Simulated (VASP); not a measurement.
Sn7Ir8 (a cell with a defect), 15 atoms in the cell. The cell holds a defect, 15 atoms: a = 7.967 Å, b = 7.967 Å, c = 5.561 Å, α = 90.00°, β = 90.00°, γ = 120.00°. 

* Program: VASP 6.6.1
* Task: single point
* Functional: PBE
* Potentials or basis: VASP PAW PBE potentials, release 64 (Sn_d, Ir)
* Cutoff: 520 eV
* k mesh: 2 × 2 × 3
* Occupations: fermi-dirac, width 0.05 eV
* Spin: no spin polarisation
* Dipole correction: no
* Further INCAR settings: LREAL = Auto; ALGO = Fast; EDIFF = 1e-06; NBANDS = 98

Potentials or basis: VASP PAW PBE potentials, release 64 (Sn_d, Ir).

Run with:

```bash
$ cat potpaw_PBE.64/Sn_d/POTCAR potpaw_PBE.64/Ir/POTCAR > POTCAR
$ mpirun -np 1 vasp_std > vasp.out
```

Hardware: 1 thread of Intel(R) Xeon(R) 6975P-C (Granite Rapids), with other jobs on the host.

**Question.** Estimate the wall time of this run.

**Answer.** Wall time 8.8 min on 1 thread of Intel(R) Xeon(R) 6975P-C (Granite Rapids), on a shared host, peak memory 0.44 GiB. Counts: scf iterations 19, k points 8.
